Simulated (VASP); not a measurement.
# MgTl (R-3m) in VASP: notebook

MgTl is run at these levels: r2SCAN; tasks: single point.

Program: VASP 6.6.1. These are calculated values, not measurements. Logs are shortened: lines on timing, memory, paths and dates and some standing lists are left out, and cuts for length are marked.

**1. The cell of the first run**

Symmetry: R-3m, No. 166, trigonal system. The conventional cell has a = 5.267 Å, b = 5.267 Å, c = 5.999 Å, α = 90.00°, β = 90.00°, γ = 120.00°. Within 3.9 Å of Mg (site symmetry -3m) lie 8 Tl at 3.00 to 3.20 Å and 6 Mg at 3.64 Å. Tl (site symmetry -3m) has 8 Mg at 3.00 to 3.20 Å and 6 Tl at 3.64 Å within 3.9 Å.

**2. Single point, r2SCAN**

Contents of POSCAR:

```
MgTl
1.0
    3.6371102402     -0.0868934187     -0.0868934187
   -0.0868934187      3.6371102402     -0.0868934187
   -0.0868934187     -0.0868934187      3.6371102402
Mg Tl
1 1
Direct
    0.0000000000      0.0000000000      0.0000000000
    0.5000000000      0.5000000000      0.5000000000
```

Contents of INCAR.step1:

```
PREC = Accurate
ENCUT = 520
ISMEAR = 0
SIGMA = 0.15
LREAL = False
LASPH = True
NELM = 100
NBANDS = 14
GGA = PE
ALGO = Normal
EDIFF = 1E-4
LWAVE = True
LCHARG = False
```

Contents of INCAR.step2:

```
PREC = Accurate
ENCUT = 520
EDIFF = 1E-6
ISMEAR = 0
SIGMA = 0.15
LREAL = False
LASPH = True
NELM = 100
ALGO = Normal
ISIF = 2
LWAVE = False
LCHARG = True
METAGGA = R2SCAN
LMIXTAU = True
LELF = True
LVHAR = True
NBANDS = 14
ISTART = 1
```

Contents of KPOINTS:

```
Automatic mesh
0
Gamma
  14 14 14
```

Potentials or basis: VASP PAW PBE potentials, release 64 (Mg, Tl_d).

Command:

```console
cat potpaw_PBE.64/Mg/POTCAR potpaw_PBE.64/Tl_d/POTCAR > POTCAR
cp INCAR.step1 INCAR
mpirun -np 1 vasp_std > vasp.out
cp INCAR.step2 INCAR
mpirun -np 1 vasp_std > vasp.out
```

OUTCAR:

```text
PREC = Accurate
   ENCUT = 520
   EDIFF = 1E-6
   ISMEAR = 0
   LREAL = False
   LASPH = True
   NELM = 100
   ISIF = 2
   METAGGA = R2SCAN
   ISTART = 1

 ion  position               nearest neighbor table
   1  0.000  0.000  0.000-   2 3.00   2 3.00   2 3.20   2 3.20   2 3.20   2 3.20   2 3.20   2 3.20

   2  0.500  0.500  0.500-   1 3.00   1 3.00   1 3.20   1 3.20   1 3.20   1 3.20   1 3.20   1 3.20

  LATTYP: Found a trigonal (rhomboedric) cell.
 ALAT       =     3.6391856001
 COS(alpha) =    -0.0471569688

  Lattice vectors:

 A1 = (   3.6371102402,  -0.0868934187,  -0.0868934187)
 A2 = (  -0.0868934187,   3.6371102402,  -0.0868934187)
 A3 = (  -0.0868934187,  -0.0868934187,   3.6371102402)

Analysis of symmetry for initial positions (statically):
=====================================================================
 Subroutine PRICEL returns:
 Original cell was already a primitive cell.

 Routine SETGRP: Setting up the symmetry group for a
 trigonal (rhombohedral) supercell.

 Subroutine GETGRP returns: Found 12 space group operations
 (whereof 12 operations were pure point group operations)
 out of a pool of 12 trial point group operations.

The static configuration has the point symmetry D_3d.

Analysis of symmetry for dynamics (positions and initial velocities):
=====================================================================
 Subroutine PRICEL returns:
 Original cell was already a primitive cell.

 Routine SETGRP: Setting up the symmetry group for a
 trigonal (rhombohedral) supercell.

 Subroutine GETGRP returns: Found 12 space group operations
 (whereof 12 operations were pure point group operations)
 out of a pool of 12 trial point group operations.

The dynamic configuration has the point symmetry D_3d.

 Subroutine INISYM returns: Found 12 space group operations
 (whereof 12 operations are pure point group operations),
 and found     1 'primitive' translations

----------------------------------------------------------------------------------------

                                     Primitive cell

  volume of cell :      48.0301

  direct lattice vectors                    reciprocal lattice vectors
     3.637110240 -0.086893419 -0.086893419     0.275265467  0.006737267  0.006737267
    -0.086893419  3.637110240 -0.086893419     0.006737267  0.275265467  0.006737267
    -0.086893419 -0.086893419  3.637110240     0.006737267  0.006737267  0.275265467

  length of vectors
     3.639185600  3.639185600  3.639185600     0.275430316  0.275430316  0.275430316

  position of ions in fractional coordinates (direct lattice)
     0.000000000  0.000000000  0.000000000
     0.500000000  0.500000000  0.500000000

  ion indices of the primitive-cell ions
   primitive index   ion index
                 1           1
                 2           2

----------------------------------------------------------------------------------------

 KPOINTS: Automatic mesh

Automatic generation of k-mesh.
 Grid dimensions read from file:
 generate k-points for:   14   14   14

 Generating k-lattice:

  Cartesian coordinates                     Fractional coordinates (reciprocal lattice)
     0.019661819  0.000481233  0.000481233     0.071428571 -0.000000000 -0.000000000
     0.000481233  0.019661819  0.000481233    -0.000000000  0.071428571 -0.000000000
     0.000481233  0.000481233  0.019661819    -0.000000000 -0.000000000  0.071428571

  Length of vectors
     0.019673594  0.019673594  0.019673594

  Shift w.r.t. Gamma in fractional coordinates (k-lattice)
     0.000000000  0.000000000  0.000000000

 Subroutine IBZKPT returns following result:
 ===========================================

 Found    288 irreducible k-points:

 Following reciprocal coordinates:
            Coordinates               Weight
  0.000000  0.000000  0.000000      1.000000
  0.071429  0.000000  0.000000      6.000000
  0.142857  0.000000  0.000000      6.000000
  0.214286  0.000000  0.000000      6.000000
  0.285714  0.000000  0.000000      6.000000
  0.357143 -0.000000  0.000000      6.000000
[... 16 lines left out ...]
  0.214286  0.142857  0.000000     12.000000
  0.285714  0.142857 -0.000000     12.000000
 [... further k-points ...]
   k-points           NKPTS =    288   k-points in BZ     NKDIM =    288   number of bands    NBANDS=     14
   number of dos      NEDOS =    301   number of ions     NIONS =      2
   total plane-waves  NPLWV =  21952
   dimension x,y,z NGX =    28 NGY =   28 NGZ =   28
   dimension x,y,z NGXF=    56 NGYF=   56 NGZF=   56
   ions per type =               1   1
   NGX,Y,Z   is equivalent  to a cutoff of  12.79, 12.79, 12.79 a.u.
   NGXF,Y,Z  is equivalent  to a cutoff of  25.58, 25.58, 25.58 a.u.
 SYSTEM =  unknown system
   PREC   = accura    normal or accurate (medium, high low for compatibility)
   ISTART =      1    job   : 0-new  1-cont  2-samecut
   ICHARG =      0    charge: 1-file 2-atom 10-const
   ISPIN  =      1    spin polarized calculation?
   LNONCOLLINEAR =      F non collinear calculations
   LSORBIT =      F    spin-orbit coupling
   LASPH  =      T    aspherical Exc in radial PAW
   ENCUT  =  520.0 eV  38.22 Ry    6.18 a.u.   6.77  6.77  6.77*2*pi/ulx,y,z
   NELM   =    100;   NELMIN=  2; NELMDL=  0     # of ELM steps
   EDIFF  = 0.1E-05   stopping-criterion for ELM
   LREAL  =      F    real-space projection
   EDIFFG = 0.1E-04   stopping-criterion for IOM
   NSW    =      0    number of steps for IOM
   IBRION =     -1    ionic relax: 0-MD 1-quasi-New 2-CG
   NFREE  =      0    steps in history (QN), initial steepest desc. (CG)
   ISIF   =      2    stress and relaxation
   ISYM   =      2    0-nonsym 1-usesym 2-fastsym
   POTIM  = 0.5000    time-step for ionic-motion
   TEBEG  =    0.0;   TEEND  =   0.0 temperature during run
   PSTRESS=    0.0 pullay stress
   NELECT =      15.0000    total number of electrons
   NUPDOWN=      -1.0000    fix difference up-down
   EMIN   =  10.00;   EMAX   =-10.00  energy-range for DOS
   EFERMI =   0.00;   METHOD = LEGACY
   ISMEAR =     0;   SIGMA  =   0.15  broadening in eV -4-tet -1-fermi 0-gaus
   EFERMI_NEDOS =   21; number of points for ismear=-14 and -15
   IALGO  =     38    algorithm
   IMIX   =      4    mixing-type and parameters
     AMIX     =   0.40;   BMIX     =  1.00
     AMIX_MAG =   1.60;   BMIX_MAG =  1.00
  volume/ion in A,a.u.               =      24.02       162.06
  Fermi-wavevector in a.u.,A,eV,Ry     =   1.110710  2.098938 16.785202  1.233678
  Thomas-Fermi vector in A             =   2.247265
   LORBIT       =      0    0 simple, 1 ext, 2 COOP (PROOUT), +10 PAW based schemes
   METAGGA = R2SCAN    functional components
   LHFCALC =     F    Hartree Fock is set to
   AEXX    =    0.0000 exact exchange contribution
   IVDW    =     0    specifies the selected vdW correction
   LEPSILON=     F    determine dielectric tensor
   LRPA    =     F    only Hartree local field effects (RPA)
 non-spin polarized calculation
 Gauss-broadening in eV      SIGMA  =   0.15
  energy-cutoff  :      520.00
  volume of cell :       48.03
 maximum number of plane-waves:      1306
   NGX = 13   NGY = 13   NGZ = 13

 number of electron      14.9999994 magnetization

 Free energy of the ion-electron system (eV)
  ---------------------------------------------------
  ext. energy  EPLUGINS =         0.00000000
  ---------------------------------------------------
  free energy    TOTEN  =       -57.38715948 eV

  energy without entropy =      -57.37865378  energy(sigma->0) =      -57.38290663

 E-fermi :   5.5605     XC(G=0): -10.5033

 val. band max:        5.5500633490   @ k =  -0.2857   0.2143   0.2143
 cond. band min:       5.5635537795   @ k =  -0.2857   0.5000   0.1429
 fundamental gap:      0.0134904305
 Fermi energy:         5.5605031285

 k-point     1 :       0.0000    0.0000    0.0000
  band No.  band energies     occupation
      1      -6.7525      2.00000
      2      -6.7525      2.00000
      3      -6.4266      2.00000
      4      -6.3702      2.00000
      5      -6.3702      2.00000
      6      -4.5932      2.00000
      7       7.7730      0.00000
      8       8.3426      0.00000
      9       8.3426      0.00000
     10       9.5904      0.00000
     11      11.1142      0.00000
     12      11.1142      0.00000
     13      18.9988      0.00000
     14      18.9988      0.00000

 k-point     2 :       0.0714    0.0000    0.0000
  band No.  band energies     occupation
      1      -6.7506      2.00000
      2      -6.7375      2.00000
      3      -6.4310      2.00000
      4      -6.3770      2.00000
      5      -6.3720      2.00000
      6      -4.5299      2.00000
      7       7.1357      0.00000
      8       8.1013      0.00000
      9       8.4111      0.00000
     10       9.9863      0.00000
     11      11.1461      0.00000
     12      11.8127      0.00000
     13      18.2751      0.00000
     14      18.4846      0.00000

 k-point     3 :       0.1429    0.0000    0.0000
  band No.  band energies     occupation
      1      -6.7453      2.00000
      2      -6.6966      2.00000
      3      -6.4455      2.00000
      4      -6.3958      2.00000
      5      -6.3749      2.00000
      6      -4.3390      2.00000
      7       5.7186      0.13603
      8       8.2612      0.00000
      9       8.6128      0.00000
     10      10.2888      0.00000
     11      11.2410      0.00000
     12      13.4108      0.00000
     13      17.0869      0.00000
     14      17.3503      0.00000
[... 324 lines left out ...]
 k-point    23 :       0.2143    0.1429    0.0000
  band No.  band energies     occupation
      1      -6.7019      2.00000
      2      -6.6078      2.00000
      3      -6.4888      2.00000
      4      -6.4336      2.00000
      5      -6.3992      2.00000
      6      -3.7376      2.00000
      7       4.3704      2.00000
      8       6.2073      0.00000
      9       9.0424      0.00000
     10      11.2484      0.00000
     11      13.7122      0.00000
     12      14.9791      0.00000
     13      15.6556      0.00000
     14      16.2608      0.00000

 k-point    24 :       0.2857    0.1429   -0.0000
  band No.  band energies     occupation
      1      -6.6920      2.00000
      2      -6.5496      2.00000
      3      -6.5187      2.00000
      4      -6.4626      2.00000
      5      -6.3993      2.00000
      6      -3.2910      2.00000
      7       3.0776      2.00000
      8       6.5344      0.00000
      9       9.4635      0.00000
     10      11.5254      0.00000
     11      13.2961      0.00000
     12      14.4512      0.00000
     13      15.3015      0.00000
     14      16.7882      0.00000

 [... further k-points ...]

------------------------ aborting loop because EDIFF is reached ----------------------------------------

  FORCE on cell =-STRESS in cart. coord.  units (eV):
  Direction    XX          YY          ZZ          XY          YZ          ZX
  --------------------------------------------------------------------------------------
  -------------------------------------------------------------------------------------
  Total       -0.0505571     -0.0505571     -0.0505571      0.1469754      0.1469754      0.1469754
  in kB       -1.6864734     -1.6864734     -1.6864734      4.9027740      4.9027740      4.9027740
  external PRESSURE =      -1.6864734 kB  Pullay stress =       0.0000000 kB

 VOLUME and BASIS-vectors are now :
 -----------------------------------------------------------------------------
  energy-cutoff  :      520.00
  volume of cell :       48.03
      direct lattice vectors                 reciprocal lattice vectors
     3.637110240 -0.086893419 -0.086893419     0.275265467  0.006737267  0.006737267
    -0.086893419  3.637110240 -0.086893419     0.006737267  0.275265467  0.006737267
    -0.086893419 -0.086893419  3.637110240     0.006737267  0.006737267  0.275265467

 POSITION                                       TOTAL-FORCE (eV/Angst)
 -----------------------------------------------------------------------------------
      0.00000      0.00000      0.00000        -0.000000      0.000000     -0.000000
      1.73166      1.73166      1.73166         0.000000     -0.000000      0.000000
 -----------------------------------------------------------------------------------
    total drift:                                0.000000      0.000000      0.000000

  FREE ENERGIE OF THE ION-ELECTRON SYSTEM (eV)
  ---------------------------------------------------
  free  energy   TOTEN  =       -57.3871594840 eV

  energy  without entropy=      -57.3786537820  energy(sigma->0) =      -57.38290663
```

Run time: 5.1 min. Hardware: 1 thread of AMD EPYC 9R45 (Zen 5), shared host; peak memory 0.3 GiB.

Results:

| Property | Result |
| --- | --- |
| Free energy | -57.3872 eV |
| Pressure | -0.2 GPa |
| Band gap on the k mesh | zero (an odd number of electrons rules out a gap without spin polarisation) |

Levels at points of the mesh, in eV from the Fermi level:
```tsv
k point	band 4	band 5	band 6	band 7	band 8	band 9	band 10	band 11	band 12	band 13
(0.00, 0.00, 0.00)	-11.93	-11.93	-10.15	2.21	2.78	2.78	4.03	5.55	5.55	13.44
(0.50, 0.00, 0.00)	-12.04	-11.93	-7.78	-5.16	4.62	4.90	6.16	6.62	7.61	7.92
(0.50, 0.50, 0.00)	-12.06	-11.74	-5.75	-2.98	-2.60	-0.02	7.29	8.40	9.17	10.26
(0.50, 0.50, 0.50)	-11.74	-11.74	-3.83	-0.49	-0.49	-0.11	1.95	1.95	2.78	2.95
```

Caveat: the PAW data sets were made with another functional, which shifts forces and pressure a little; spin-orbit coupling is left out, which moves the levels of the heavy elements.

**3. Single point, r2SCAN**

Contents of POSCAR:

```
MgTl
1.0
    3.6374130882      0.0944782620      0.0944782620
    0.0944782620      3.6374130882      0.0944782620
    0.0944782620      0.0944782620      3.6374130882
Mg Tl
1 1
Direct
    0.0000000000      0.0000000000      0.0000000000
    0.5000000000      0.5000000000      0.5000000000
```

Contents of INCAR.step1:

```
SYSTEM = MgTl
PREC = Accurate
ENCUT = 520
ISMEAR = 0
SIGMA = 0.15
LREAL = .False.
LASPH = .True.
NELM = 80
NBANDS = 14
GGA = PE
ALGO = Normal
EDIFF = 1E-4
LWAVE = .True.
LCHARG = .False.
```

Contents of INCAR.step2:

```
SYSTEM = MgTl
PREC = Accurate
ENCUT = 520
EDIFF = 1E-6
ISMEAR = 0
SIGMA = 0.15
LREAL = .False.
LASPH = .True.
NELM = 80
ALGO = Normal
ISIF = 2
LWAVE = .False.
LCHARG = .False.
METAGGA = R2SCAN
LMIXTAU = .True.
NBANDS = 14
ISTART = 1
```

Contents of KPOINTS:

```
regular mesh
0
Gamma
  14 14 14
  0 0 0
```

Potentials or basis: VASP PAW PBE potentials, release 64 (Mg, Tl_d).

Command:

```console
cat potpaw_PBE.64/Mg/POTCAR potpaw_PBE.64/Tl_d/POTCAR > POTCAR
cp INCAR.step1 INCAR
mpirun -np 1 vasp_std > vasp.out
cp INCAR.step2 INCAR
mpirun -np 1 vasp_std > vasp.out
```

Wall time 5.7 min (1 thread of AMD EPYC 9R45 (Zen 5), shared host); peak memory 0.3 GiB.

The run converged. Its results:

```yaml
Free_energy: -57.3907 eV
Pressure: -0.2 GPa
Band_gap_on_the_k_mesh: zero (an odd number of electrons rules out a gap without spin polarisation)
```

Stress tensor (GPa, compression positive):
```
-0.22 -0.17 -0.17
-0.17 -0.22 -0.17
-0.17 -0.17 -0.22
```

Levels at points of the mesh, in eV from the Fermi level:
| k point | band 6 | band 7 | band 8 | band 9 | band 10 | band 11 |
| --- | --- | --- | --- | --- | --- | --- |
| (0.00, 0.00, 0.00) | -10.16 | 2.40 | 2.40 | 2.97 | 4.03 | 5.55 |
| (0.50, 0.00, 0.00) | -7.78 | -5.17 | 4.53 | 5.01 | 6.19 | 6.57 |
| (0.50, 0.50, 0.00) | -5.75 | -2.99 | -2.60 | -0.02 | 6.94 | 8.84 |
| (0.50, 0.50, 0.50) | -3.86 | -0.80 | -0.13 | -0.13 | 1.83 | 2.43 |

Caveat: the PAW data sets were made with another functional, which shifts forces and pressure a little; spin-orbit coupling is left out, which moves the levels of the heavy elements.
